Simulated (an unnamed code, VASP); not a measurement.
# MgTl: VASP beside the unnamed code

Aim: how closely do two programs agree when they are given the same cell, functional and k mesh? The cell is taken from a series of runs on this material, whose earlier steps may have relaxed, scaled, displaced or heated it; both programs get it as it stands.

Calculated with the unnamed code; plane waves, with VASP 6.6.1 beside it; PBEsol.

## (1) Set-up

The structure is cubic, space group Pm-3m (No. 221). The conventional cell has a = 3.659 Å, b = 3.659 Å, c = 3.659 Å, α = 90.00°, β = 90.00°, γ = 90.00°. Mg has 8 Tl at 3.17 Å nearest. Nearest to Tl lie 8 Mg at 3.17 Å. Farther neighbours are not listed.

Structure file:

```
Mg Tl
1.0
     3.65869    0.00000    0.00000
     0.00000    3.65869    0.00000
     0.00000    0.00000    3.65869
Mg Tl
1 1
Direct
  0.00000 0.00000 0.00000
  0.50000 0.50000 0.50000
```

## (2) VASP: zone-centre phonons, PBEsol

Second derivatives magnify differences that forces hide, and they need a tight electronic threshold.

Lines of VASP's logs that name or quote its potential files are left out.

The input, INCAR:

```
SYSTEM = MgTl
PREC = Accurate
ENCUT = 600
EDIFF = 1E-08
NELM = 120
ISMEAR = 1
SIGMA = 0.2
LREAL = .FALSE.
ALGO = Normal
GGA = PS
NBANDS = 13
LORBIT = 11
LWAVE = .FALSE.
LCHARG = .FALSE.
ISIF = 2
IBRION = 8
LASPH = .TRUE.
GGA_COMPAT = .FALSE.
KPAR = 2
```

The input, POSCAR:

```
MgTl
1.0
    3.6586941259      0.0000000000      0.0000000000
    0.0000000000      3.6586941259      0.0000000000
    0.0000000000      0.0000000000      3.6586941259
Mg Tl
1 1
Direct
    0.0000000000      0.0000000000      0.0000000000
    0.5000000000      0.5000000000      0.5000000000
```

The input, KPOINTS:

```
Automatic mesh
0
Gamma
12 12 12
0 0 0
```

PAW data sets: Mg and Tl_d (PBE family, release 64).

Launch:

```sh
mpirun -np 2 vasp_std
```

Numbers of over 12 decimals in the logs are rounded to 6 here.

Log:

```text
[banner, memory and clock lines left out]
running    2 mpi-ranks, on    1 nodes
 distrk:  each k-point on    1 cores,    2 groups
 distr:  one band on    1 cores,    1 groups

 POSCAR found type information on POSCAR MgTl
 POSCAR found :  2 types and       2 ions
|                                                                             |
|               ----> ADVICE to this user running VASP <----                  |
|                                                                             |
|     You enforced a specific xc type in the INCAR file but a different       |
|     [... a line on the potential file left out ...]
|     I HOPE YOU KNOW WHAT YOU ARE DOING!                                     |
|                                                                             |

 LDA part: xc-table for (Slater+PW92), standard interpolation
 POSCAR, INCAR and KPOINTS ok, starting setup
 FFT: planning ... GRIDC
 FFT: planning ... GRID_SOFT
 FFT: planning ... GRID
 WAVECAR not read
 entering main loop
       N       E                     dE             d eps       ncg     rms          rms(c)
DAV:   1     0.594577430616E+02    0.59458E+02   -0.77751E+03  2248   0.109E+03
DAV:   2    -0.349118888707E+01   -0.62949E+02   -0.60746E+02  2614   0.214E+02
DAV:   3    -0.461896853439E+01   -0.11278E+01   -0.11246E+01  2564   0.251E+01
DAV:   4    -0.462498551759E+01   -0.60170E-02   -0.60168E-02  2397   0.208E+00
DAV:   5    -0.462506666374E+01   -0.81146E-04   -0.81146E-04  2564   0.238E-01    0.243E+00
DAV:   6    -0.455324399710E+01    0.71823E-01   -0.67791E-02  2294   0.232E+00    0.163E+00
DAV:   7    -0.452420127419E+01    0.29043E-01   -0.35147E-02  2299   0.162E+00    0.627E-01
DAV:   8    -0.452255049853E+01    0.16508E-02   -0.32977E-03  2444   0.388E-01    0.557E-02
DAV:   9    -0.452250701510E+01    0.43483E-04   -0.21891E-04  2299   0.946E-02    0.214E-02
DAV:  10    -0.452250486019E+01    0.21549E-05   -0.60573E-06  2524   0.182E-02    0.484E-03
DAV:  11    -0.452250507951E+01   -0.21931E-06   -0.33983E-07  2362   0.416E-03    0.901E-04
DAV:  12    -0.452250511242E+01   -0.32911E-07   -0.78530E-08  2344   0.227E-03    0.271E-04
DAV:  13    -0.452250511275E+01   -0.33037E-09   -0.13849E-09  1282   0.228E-04
   1 F= -.45225051E+01 E0= -.45231444E+01  d E =0.191772E-02
 Linear response reoptimize wavefunctions to high precision
DAV:   1    -0.452250511329E+01   -0.54729E-09   -0.12421E-10  1382   0.861E-05
DAV:   2    -0.452250511329E+01   -0.22737E-12   -0.86907E-12  1182   0.249E-05
 Linear response DOF=           2
 Linear response progress:
  Degree of freedom:   1/  2
       N       E                     dE             d eps       ncg     rms          rms(c)
RMM:   1    -0.185258365398E-02   -0.18526E-02    0.20003E-03  9005   0.251E-01
RMM:   2    -0.183179874140E-02    0.20785E-04   -0.54014E-05  7866   0.382E-02    0.281E-02
RMM:   3    -0.181412196516E-02    0.17677E-04   -0.72449E-06  8040   0.173E-02    0.155E-02
RMM:   4    -0.180050431034E-02    0.13618E-04   -0.42954E-06  7984   0.139E-02    0.335E-03
RMM:   5    -0.179430478784E-02    0.61995E-05   -0.30145E-07  8024   0.416E-03    0.389E-04
RMM:   6    -0.179443371387E-02   -0.12893E-06   -0.46226E-09  8177   0.461E-04    0.159E-04
RMM:   7    -0.179450379757E-02   -0.70084E-07   -0.27482E-10  8284   0.883E-05    0.189E-05
RMM:   8    -0.179455976314E-02   -0.55966E-07   -0.35125E-11  8358   0.296E-05    0.454E-06
RMM:   9    -0.179456948185E-02   -0.97187E-08    0.21576E-11  8420   0.867E-06    0.103E-06
 first order change of Fermi-energy   0.80419E-04
 force on displaced ion       1 direction 1 :  -1.567   0.000  -0.000
 Linear response progress:
  Degree of freedom:   2/  2
       N       E                     dE             d eps       ncg     rms          rms(c)
RMM:   1    -0.334336922750E+00   -0.33434E+00   -0.21793E-01  7689   0.422E+00
RMM:   2    -0.335586735389E+00   -0.12498E-02   -0.23449E-03  7714   0.432E-01    0.407E-02
RMM:   3    -0.335429492057E+00    0.15724E-03   -0.58815E-05  9106   0.581E-02    0.225E-02
RMM:   4    -0.335301512842E+00    0.12798E-03   -0.42638E-05  8760   0.431E-02    0.550E-03
RMM:   5    -0.335306472172E+00   -0.49593E-05   -0.13364E-06  8789   0.813E-03    0.212E-03
RMM:   6    -0.335293287394E+00    0.13185E-04   -0.76120E-08  8791   0.170E-03    0.701E-04
RMM:   7    -0.335279341864E+00    0.13946E-04   -0.40545E-09  9099   0.548E-04    0.721E-05
RMM:   8    -0.335277942593E+00    0.13993E-05   -0.28613E-09  9338   0.108E-04    0.352E-05
RMM:   9    -0.335278173712E+00   -0.23112E-06   -0.92733E-10  9217   0.368E-05    0.129E-06
RMM:  10    -0.335278181973E+00   -0.82602E-08   -0.21574E-09  9197   0.908E-06    0.778E-07
 first order change of Fermi-energy  -0.23476E-03
 force on displaced ion       2 direction 1 :  -1.556  -0.000   0.000
 Linear response finished
```

Parts of OUTCAR (step 2):

```text
ion  position               nearest neighbor table
   1  0.000  0.000  0.000-   2 3.17   2 3.17   2 3.17   2 3.17   2 3.17   2 3.17   2 3.17   2 3.17

  LATTYP: Found a simple cubic cell.
 ALAT       =     3.6586941259

 Subroutine GETGRP returns: Found 48 space group operations
 (whereof 48 operations were pure point group operations)

The static configuration has the point symmetry O_h .

 Found     84 irreducible k-points:

   k-points           NKPTS =     84   k-points in BZ     NKDIM =     84   number of bands    NBANDS=     13

   dimension x,y,z NGX =    30 NGY =   30 NGZ =   30
   dimension x,y,z NGXF=    60 NGYF=   60 NGZF=   60

   ENCUT  =  600.0 eV  44.10 Ry    6.64 a.u.   7.31  7.31  7.31*2*pi/ulx,y,z

   NELECT =      15.0000    total number of electrons

 k-points in reciprocal lattice and weights: Automatic mesh
   0.00000000  0.00000000  0.00000000       0.001
   0.08333333  0.00000000  0.00000000       0.003
   0.16666667  0.00000000  0.00000000       0.003
   0.25000000  0.00000000  0.00000000       0.003
   0.33333333  0.00000000  0.00000000       0.003
   0.41666667  0.00000000  0.00000000       0.003
   0.50000000  0.00000000  0.00000000       0.002
   0.08333333  0.08333333  0.00000000       0.007
   0.16666667  0.08333333  0.00000000       0.014
[...]
0.50000000  0.50000000  0.41666667       0.003
   0.50000000  0.50000000  0.50000000       0.001

 average (electrostatic) potential at core
       1 -36.8791       2 -84.1516

  Total       -0.3599572     -0.3599572     -0.3599572     -0.0000000     -0.0000000      0.0000000
  in kB      -11.7756019    -11.7756019    -11.7756019     -0.0000000     -0.0000000      0.0000000
  external PRESSURE =     -11.7756019 kB  Pullay stress =       0.0000000 kB

  energy-cutoff  :      600.00
  volume of cell :       48.98
      direct lattice vectors                 reciprocal lattice vectors
     3.658694126  0.000000000  0.000000000     0.273321564  0.000000000  0.000000000
     0.000000000  3.658694126  0.000000000     0.000000000  0.273321564  0.000000000
     0.000000000  0.000000000  3.658694126     0.000000000  0.000000000  0.273321564

 POSITION                                       TOTAL-FORCE (eV/Angst)
 -----------------------------------------------------------------------------------
      0.00000      0.00000      0.00000         0.000000      0.000000      0.000000
      1.82935      1.82935      1.82935         0.000000      0.000000      0.000000
 -----------------------------------------------------------------------------------
    total drift:                                0.000000      0.000000      0.000000

 Eigenvectors and eigenvalues of the dynamical matrix
 ----------------------------------------------------

   1 f  =    4.197262 THz    26.372172 2PiTHz  140.005574 cm-1    17.358471 meV
             X         Y         Z           dx          dy          dz
      0.000000  0.000000  0.000000     0.873168    0.362787    0.018578
      1.829347  1.829347  1.829347    -0.300057   -0.124669   -0.006384

   2 f  =    4.197262 THz    26.372172 2PiTHz  140.005574 cm-1    17.358471 meV
             X         Y         Z           dx          dy          dz
      0.000000  0.000000  0.000000    -0.059296    0.190059   -0.924524
      1.829347  1.829347  1.829347     0.020377   -0.065312    0.317705

   3 f  =    4.197262 THz    26.372172 2PiTHz  140.005574 cm-1    17.358471 meV
             X         Y         Z           dx          dy          dz
      0.000000  0.000000  0.000000     0.358391   -0.852435   -0.198226
      1.829347  1.829347  1.829347    -0.123158    0.292933    0.068119

   4 f/i=    0.004528 THz     0.028450 2PiTHz    0.151035 cm-1     0.018726 meV
             X         Y         Z           dx          dy          dz
      0.000000  0.000000  0.000000     0.324757    0.012006    0.002543
      1.829347  1.829347  1.829347     0.945043    0.034937    0.007400

   5 f/i=    0.004528 THz     0.028450 2PiTHz    0.151035 cm-1     0.018726 meV
             X         Y         Z           dx          dy          dz
      0.000000  0.000000  0.000000    -0.001882   -0.017820    0.324494
      1.829347  1.829347  1.829347    -0.005477   -0.051855    0.944279

   6 f/i=    0.004528 THz     0.028450 2PiTHz    0.151035 cm-1     0.018726 meV
             X         Y         Z           dx          dy          dz
      0.000000  0.000000  0.000000    -0.012127    0.324277    0.017737
      1.829347  1.829347  1.829347    -0.035290    0.943649    0.051616

 ELASTIC MODULI CONTR FROM IONIC RELAXATION (kBar)
 Direction    XX          YY          ZZ          XY          YZ          ZX
 --------------------------------------------------------------------------------
 XX           0.0000      0.0000      0.0000      0.0000      0.0000      0.0000
 YY           0.0000      0.0000      0.0000      0.0000      0.0000      0.0000
 ZZ           0.0000      0.0000      0.0000      0.0000      0.0000      0.0000
 XY           0.0000      0.0000      0.0000      0.0000      0.0000      0.0000
 YZ           0.0000      0.0000      0.0000      0.0000      0.0000      0.0000
 ZX           0.0000      0.0000      0.0000      0.0000      0.0000      0.0000
 --------------------------------------------------------------------------------
```

(Part 1 of 2 ends here.)

[Lines on the potential files, build, host, timing and source positions are cut from VASP's logs without a mark.]

[Logs are printed without paths, hosts, clocks, repeated set-up lines and the standing remarks that a program may print on its own settings, such as how far it seeks lower states.]

[Hosts, paths, dates, database ids (printed as entryN), source tags and the programs' standing remarks are cut or masked in the printed files.]

[VASP runs that did not converge can be left out without a line of their own.]
